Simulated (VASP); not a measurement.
# Hf6MgO16 (a cell with a defect) in VASP: further runs

Runs on Hf6MgO16 (a cell with a defect). Level: PBE. Tasks: single point.

All numbers are computed with VASP 6.6.1; they aren't measurements. Logs are shortened: lines on timing, memory, paths and dates and some standing lists are left out, and cuts for length are marked.

## (1) The cell of the first run

The cell holds a defect, 23 atoms: a = 7.192 Å, b = 7.352 Å, c = 7.330 Å, α = 58.66°, β = 60.82°, γ = 60.52°.

## (2) Single point, PBE

Input file INCAR:

```
SYSTEM = Hf6MgO16
ALGO = Normal ; EDIFF = 1E-6
ENCUT = 520 ; GGA = PE
GGA_COMPAT = .FALSE. ; ISIF = 2
ISMEAR = -1 ; LASPH = .TRUE.
LCHARG = .TRUE. ; LELF = .TRUE.
LREAL = .FALSE. ; LVHAR = .TRUE.
LWAVE = .FALSE. ; NBANDS = 96
NELECT = 162.0 ; NELM = 120
PREC = Accurate ; SIGMA = 0.01
```

Input file KPOINTS:

```
Automatic mesh
0
Gamma
  1 1 1
  0.25 0.25 0.25
```

Input file POSCAR:

```
Hf6MgO16
1.0
    0.0000000000      5.0697034800      5.1017273300
    5.2943205200      0.0000000000      5.1017273300
    5.2943205200      5.0697034800      0.0000000000
Hf Mg O
6 1 16
Direct
    0.2418325112      0.0263334652      0.0083385649
    0.7835496919      0.9890982111      0.4759761750
    0.2303780686      0.0309567052      0.4906165671
    0.7064204511      0.5408499546      0.0053686118
    0.2235663319      0.4977163143      0.4776483664
    0.7701421317      1.0035632460      0.9484912276
    0.2964644173      0.4688923914      0.9906961109
   -0.0254754955      0.2751613292      0.1165994523
    0.5423632165      0.8882053709      0.5055986159
    0.3131872334      0.3938078454      0.7548590720
    0.9269889010      0.9438205701      0.1615066588
    0.1615817892      0.3755076279      0.3239128694
    0.5919547732      0.9231946418      0.8220898556
    0.3606478361      0.6724002170      0.1184108348
    0.8650906363      0.1306547683      0.6055588578
    0.1471253630      0.8477283775      0.4058342453
    0.6391195461      0.3363996069      0.9413097603
    0.4166825933      0.0697417116      0.1393980753
    0.8960028011      0.6099276518      0.6732179075
    0.1614925653      0.1657396774      0.7225762714
    0.7618181874      0.6775133119      0.1451854093
    0.1311919767      0.7892913089      0.8248904449
    0.5579159588      0.3061193640      0.3807380747
```

Potentials or basis: VASP PAW PBE potentials, release 64 (Hf_pv, Mg, O).

Launch:

```sh
> cat potpaw_PBE.64/Hf_pv/POTCAR potpaw_PBE.64/Mg/POTCAR potpaw_PBE.64/O/POTCAR > POTCAR
> mpirun -np 1 vasp_std > vasp.out
```

OUTCAR:

```text
SYSTEM = Hf6MgO16
   EDIFF = 1E-6
   ENCUT = 520
   GGA = PE
   ISIF = 2
   ISMEAR = -1
   LASPH = .TRUE.
   LREAL = .FALSE.
   NELECT = 162.0
   NELM = 120
   PREC = Accurate

 ion  position               nearest neighbor table
   1  0.242  0.026  0.008-  20 2.03   8 2.06  14 2.11  18 2.12  13 2.15  11 2.22  16 2.38  10 2.50
                             7 3.40   2 3.40   4 3.49   3 3.51   6 3.53   5 3.62   5 3.63   6 3.72
   2  0.784  0.989  0.476-  23 2.06   9 2.08  15 2.12  13 2.13  11 2.15  16 2.18  19 2.29   8 2.61
                             1 3.40   3 3.43   5 3.44   6 3.47   4 3.55   4 3.71   3 3.79   6 3.86
   3  0.230  0.031  0.491-   9 1.99  12 2.07  20 2.14  16 2.14  22 2.16  15 2.18  18 2.18   5 3.36
                             6 3.37   7 3.40   2 3.43   1 3.51   2 3.79   1 3.82
   4  0.706  0.541  0.005-  21 2.02  19 2.05  14 2.06   8 2.09  17 2.09  13 2.29  23 2.39   7 3.30
                             6 3.44   1 3.49   5 3.52   2 3.55   2 3.71   1 3.85   5 3.87
   5  0.224  0.498  0.478-  12 2.05  10 2.08  19 2.08  23 2.08  16 2.16  14 2.18  20 2.26   3 3.36
                             2 3.44   7 3.45   4 3.52   1 3.62   1 3.63   4 3.87
   6  0.770  0.004  0.948-  15 2.04  21 2.07  11 2.10  17 2.13  18 2.16  22 2.28  13 2.31   3 3.37
                             4 3.44   7 3.47   2 3.47   1 3.53   1 3.72   2 3.86
   7  0.296  0.469  0.991-  12 1.99  10 2.01  22 2.03  17 2.07  18 2.38  14 2.43   4 3.30   1 3.40
                             3 3.40   5 3.45   6 3.47
   8  0.975  0.275  0.117-   1 2.06   4 2.09   2 2.61
   9  0.542  0.888  0.506-   3 1.99   2 2.08
  10  0.313  0.394  0.755-   7 2.01   5 2.08   1 2.50
  11  0.927  0.944  0.162-   6 2.10   2 2.15   1 2.22
  12  0.162  0.376  0.324-   7 1.99   5 2.05   3 2.07
  13  0.592  0.923  0.822-   2 2.13   1 2.15   4 2.29   6 2.31
  14  0.361  0.672  0.118-   4 2.06   1 2.11   5 2.18   7 2.43
  15  0.865  0.131  0.606-   6 2.04   2 2.12   3 2.18
  16  0.147  0.848  0.406-   3 2.14   5 2.16   2 2.18   1 2.38
  17  0.639  0.336  0.941-   7 2.07   4 2.09   6 2.13
  18  0.417  0.070  0.139-   1 2.12   6 2.16   3 2.18   7 2.38
  19  0.896  0.610  0.673-   4 2.05   5 2.08   2 2.29
  20  0.161  0.166  0.723-   1 2.03   3 2.14   5 2.26
  21  0.762  0.678  0.145-   4 2.02   6 2.07
  22  0.131  0.789  0.825-   7 2.03   3 2.16   6 2.28
  23  0.558  0.306  0.381-   2 2.06   5 2.08   4 2.39

  LATTYP: Found a face centered orthorhombic cell.
 ALAT       =    10.1394069600
 B/A-ratio  =     1.0063167107
 C/A-ratio  =     1.0443057549

  Lattice vectors:

 A1 = (  -5.2943205200,   0.0000000000,  -5.1017273300)
 A2 = (  -5.2943205200,   5.0697034800,   0.0000000000)
 A3 = (   0.0000000000,   5.0697034800,  -5.1017273300)

Analysis of symmetry for initial positions (statically):
=====================================================================
 Subroutine PRICEL returns:
 Original cell was already a primitive cell.

 Routine SETGRP: Setting up the symmetry group for a
 face centered orthorhombic supercell.

 Subroutine GETGRP returns: Found  1 space group operations
 (whereof  1 operations were pure point group operations)
 out of a pool of  8 trial point group operations.

The static configuration has the point symmetry C_1 .

Analysis of symmetry for dynamics (positions and initial velocities):
=====================================================================
 Subroutine PRICEL returns:
 Original cell was already a primitive cell.

 Routine SETGRP: Setting up the symmetry group for a
 face centered orthorhombic supercell.

 Subroutine GETGRP returns: Found  1 space group operations
 (whereof  1 operations were pure point group operations)
 out of a pool of  8 trial point group operations.

The dynamic configuration has the point symmetry C_1 .

 Subroutine INISYM returns: Found  1 space group operations
 (whereof  1 operations are pure point group operations),
 and found     1 'primitive' translations

----------------------------------------------------------------------------------------

                                     Primitive cell

  volume of cell :     273.8672

  direct lattice vectors                    reciprocal lattice vectors
     0.000000000  5.069703480  5.101727330    -0.094440825  0.098625097  0.098006022
     5.294320520  0.000000000  5.101727330     0.094440825 -0.098625097  0.098006022
     5.294320520  5.069703480  0.000000000     0.094440825  0.098625097 -0.098006022

  length of vectors
     7.192323347  7.352377270  7.330192572     0.168080813  0.168080813  0.168080813

  position of ions in fractional coordinates (direct lattice)
     0.241832511  0.026333465  0.008338565
     0.783549692  0.989098211  0.475976175
     0.230378069  0.030956705  0.490616567
     0.706420451  0.540849955  0.005368612
     0.223566332  0.497716314  0.477648366
     0.770142132  0.003563246  0.948491228
[... 15 lines left out ...]
     0.131191977  0.789291309  0.824890445
     0.557915959  0.306119364  0.380738075

  ion indices of the primitive-cell ions
   primitive index   ion index
                 1           1
                 2           2
                 3           3
                 4           4
                 5           5
                 6           6
[... 15 lines left out ...]
                22          22
                23          23

----------------------------------------------------------------------------------------

 KPOINTS: Automatic mesh

Automatic generation of k-mesh.
 Grid dimensions read from file:
 generate k-points for:    1    1    1

 Generating k-lattice:

  Cartesian coordinates                     Fractional coordinates (reciprocal lattice)
    -0.094440825  0.098625097  0.098006022     1.000000000 -0.000000000  0.000000000
     0.094440825 -0.098625097  0.098006022    -0.000000000  1.000000000  0.000000000
     0.094440825  0.098625097 -0.098006022     0.000000000  0.000000000  1.000000000

  Length of vectors
     0.168080813  0.168080813  0.168080813

  Shift w.r.t. Gamma in fractional coordinates (k-lattice)
     0.250000000  0.250000000  0.250000000

 Subroutine IBZKPT returns following result:
 ===========================================

 Found      4 irreducible k-points:

 Following reciprocal coordinates:
            Coordinates               Weight
  0.250000  0.250000  0.250000      2.000000
  0.000000 -0.250000 -0.000000      2.000000
  0.000000 -0.000000 -0.250000      2.000000
 -0.250000  0.000000  0.000000      2.000000
   k-points           NKPTS =      4   k-points in BZ     NKDIM =      4   number of bands    NBANDS=     96
   number of dos      NEDOS =    301   number of ions     NIONS =     23
   total plane-waves  NPLWV = 169344
   dimension x,y,z NGX =    54 NGY =   56 NGZ =   56
   dimension x,y,z NGXF=   108 NGYF=  112 NGZF=  112
   ions per type =               6   1  16
   NGX,Y,Z   is equivalent  to a cutoff of  12.48, 12.66, 12.70 a.u.
   NGXF,Y,Z  is equivalent  to a cutoff of  24.96, 25.32, 25.40 a.u.
 SYSTEM =  Hf6MgO16
   PREC   = accura    normal or accurate (medium, high low for compatibility)
   ISTART =      0    job   : 0-new  1-cont  2-samecut
   ICHARG =      2    charge: 1-file 2-atom 10-const
   ISPIN  =      1    spin polarized calculation?
   LNONCOLLINEAR =      F non collinear calculations
   LSORBIT =      F    spin-orbit coupling
   LASPH  =      T    aspherical Exc in radial PAW
   ENCUT  =  520.0 eV  38.22 Ry    6.18 a.u.  13.37 13.67 13.63*2*pi/ulx,y,z
   NELM   =    120;   NELMIN=  2; NELMDL= -5     # of ELM steps
   EDIFF  = 0.1E-05   stopping-criterion for ELM
   LREAL  =      F    real-space projection
   EDIFFG = 0.1E-04   stopping-criterion for IOM
   NSW    =      0    number of steps for IOM
   IBRION =     -1    ionic relax: 0-MD 1-quasi-New 2-CG
   NFREE  =      0    steps in history (QN), initial steepest desc. (CG)
   ISIF   =      2    stress and relaxation
   ISYM   =      2    0-nonsym 1-usesym 2-fastsym
   POTIM  = 0.5000    time-step for ionic-motion
   TEBEG  =    0.0;   TEEND  =   0.0 temperature during run
   PSTRESS=    0.0 pullay stress
   NELECT =     162.0000    total number of electrons
   NUPDOWN=      -1.0000    fix difference up-down
   EMIN   =  10.00;   EMAX   =-10.00  energy-range for DOS
   EFERMI =   0.00;   METHOD = LEGACY
   ISMEAR =    -1;   SIGMA  =   0.01  broadening in eV -4-tet -1-fermi 0-gaus
   EFERMI_NEDOS =   21; number of points for ismear=-14 and -15
   IALGO  =     38    algorithm
   IMIX   =      4    mixing-type and parameters
     AMIX     =   0.40;   BMIX     =  1.00
     AMIX_MAG =   1.60;   BMIX_MAG =  1.00
  volume/ion in A,a.u.               =      11.91        80.35
  Fermi-wavevector in a.u.,A,eV,Ry     =   1.374252  2.596960 25.695549  1.888570
  Thomas-Fermi vector in A             =   2.499696
   LORBIT       =      0    0 simple, 1 ext, 2 COOP (PROOUT), +10 PAW based schemes
   GGA     = PE    functional components
   LHFCALC =     F    Hartree Fock is set to
   AEXX    =    0.0000 exact exchange contribution
   IVDW    =     0    specifies the selected vdW correction
   LEPSILON=     F    determine dielectric tensor
   LRPA    =     F    only Hartree local field effects (RPA)
 non-spin polarized calculation
  energy-cutoff  :      520.00
  volume of cell :      273.87
 maximum number of plane-waves:      7389
 NGX is ok and might be reduce to    54
   NGX = 27   NGY = 27   NGZ = 27

 number of electron     162.0000006 magnetization

 Free energy of the ion-electron system (eV)
  ---------------------------------------------------
  ext. energy  EPLUGINS =         0.00000000
  ---------------------------------------------------
  free energy    TOTEN  =      -193.15896960 eV

  energy without entropy =     -193.15251885  energy(sigma->0) =     -193.15574423

 E-fermi :   2.3188     XC(G=0): -11.0283

 val. band max:        2.3015306513   @ k =   0.0000  -0.0000  -0.2500
 cond. band min:       2.3386309200   @ k =   0.0000  -0.0000  -0.2500
 fundamental gap:      0.0371002688
 Fermi energy:         2.3188473436

 k-point     1 :       0.2500    0.2500    0.2500
  band No.  band energies     occupation
      1     -27.5080      2.00000
      2     -27.4797      2.00000
      3     -27.4277      2.00000
      4     -27.3915      2.00000
      5     -27.3733      2.00000
      6     -27.2632      2.00000
[... 85 lines left out ...]
     92       8.2742      0.00000
     93       8.5253      0.00000

 k-point     2 :       0.0000   -0.2500   -0.0000
  band No.  band energies     occupation
      1     -27.5189      2.00000
      2     -27.4719      2.00000
      3     -27.4281      2.00000
      4     -27.3814      2.00000
      5     -27.3751      2.00000
      6     -27.2566      2.00000
[... 85 lines left out ...]
     92       8.4013      0.00000
     93       8.5328      0.00000

 k-point     3 :       0.0000   -0.0000   -0.2500
  band No.  band energies     occupation
      1     -27.4940      2.00000
      2     -27.4802      2.00000
      3     -27.4178      2.00000
      4     -27.3884      2.00000
      5     -27.3686      2.00000
      6     -27.2846      2.00000
[... 85 lines left out ...]
     92       8.3217      0.00000
     93       8.4392      0.00000

 k-point     4 :      -0.2500    0.0000    0.0000
  band No.  band energies     occupation
      1     -27.5016      2.00000
      2     -27.4820      2.00000
      3     -27.4071      2.00000
      4     -27.3819      2.00000
      5     -27.3620      2.00000
      6     -27.2836      2.00000
[... 85 lines left out ...]
     92       8.3162      0.00000
     93       8.4864      0.00000
 [bands above 93 left out]

------------------------ aborting loop because EDIFF is reached ----------------------------------------

  FORCE on cell =-STRESS in cart. coord.  units (eV):
  Direction    XX          YY          ZZ          XY          YZ          ZX
  --------------------------------------------------------------------------------------
  -------------------------------------------------------------------------------------
  Total       32.3791096     29.0996847     34.0624489      0.9809761      4.5297553     -0.0025850
  in kB      189.4241974    170.2389130    199.2720657      5.7389043     26.4999646     -0.0151228
  external PRESSURE =     186.3117254 kB  Pullay stress =       0.0000000 kB

 VOLUME and BASIS-vectors are now :
 -----------------------------------------------------------------------------
  energy-cutoff  :      520.00
  volume of cell :      273.87
      direct lattice vectors                 reciprocal lattice vectors
     0.000000000  5.069703480  5.101727330    -0.094440825  0.098625097  0.098006022
     5.294320520  0.000000000  5.101727330     0.094440825 -0.098625097  0.098006022
     5.294320520  5.069703480  0.000000000     0.094440825  0.098625097 -0.098006022

 POSITION                                       TOTAL-FORCE (eV/Angst)
 -----------------------------------------------------------------------------------
      0.18356      1.26829      1.36811         0.188470     -0.049723      0.029007
      7.75657      6.38542      9.04357         0.012643     -0.157595      0.193490
      2.76138      3.65523      1.33326        -0.022338     -0.312667     -0.040447
      2.89186      3.60856      6.36323        -0.084691      0.136301     -0.039551
      5.16389      3.55495      3.67979        -0.148091      0.161011     -0.148715
      5.04048      8.71296      3.94723        -0.056858      0.038435      0.158128
[... 15 lines left out ...]
      8.54600      4.84705      4.69605        -0.039636      0.088565      0.041575
      3.63644      4.75870      4.40807        -0.168105      0.004611      0.178330
 -----------------------------------------------------------------------------------
    total drift:                                0.000246      0.000481      0.000072

  FREE ENERGIE OF THE ION-ELECTRON SYSTEM (eV)
  ---------------------------------------------------
  free  energy   TOTEN  =      -193.1589696043 eV

  energy  without entropy=     -193.1525188490  energy(sigma->0) =     -193.15574423
```

Run time: 2.7 min. Hardware: 1 thread of Intel Xeon 6975P-C (Granite Rapids), shared host; peak memory 0.45 GiB.

Results:

- Free energy: -193.1590 eV
- Largest force: 0.316 eV/Å

Forces on the atoms (eV/Å):
```
Hf   0.188 -0.050  0.029
Hf   0.013 -0.158  0.193
Hf  -0.022 -0.313 -0.040
Hf  -0.085  0.136 -0.040
Hf  -0.148  0.161 -0.149
Hf  -0.057  0.038  0.158
Mg  -0.009  0.022 -0.003
O   -0.052 -0.077 -0.149
O    0.278 -0.075  0.045
O   -0.059 -0.078 -0.054
O   -0.049 -0.073 -0.163
O   -0.042  0.246 -0.043
O   -0.013  0.068 -0.181
O    0.000 -0.146  0.015
O   -0.054  0.153 -0.150
O   -0.009  0.121  0.102
O    0.129  0.153 -0.064
O   -0.011 -0.087 -0.042
O    0.197 -0.141  0.168
O   -0.105  0.199  0.066
O    0.117 -0.193  0.082
O   -0.040  0.089  0.042
O   -0.168  0.005  0.178
```

Levels at points of the mesh, in eV from the Fermi level:
```csv
k point,band 79,band 80,band 81,band 82,band 83,band 84
"(0.25, 0.25, 0.25)",-0.27,-0.13,-0.09,0.10,4.60,4.87
```

Caveat: the k points lie up to 1.06 Å⁻¹ apart; the cell carries a net charge on a neutralising background, which shifts energy and pressure; the cell is charged against a uniform background, so pressure and absolute levels hang on convention; spin-orbit coupling is left out, which moves the levels of the heavy elements.

(Continued in part 2 of 2.)
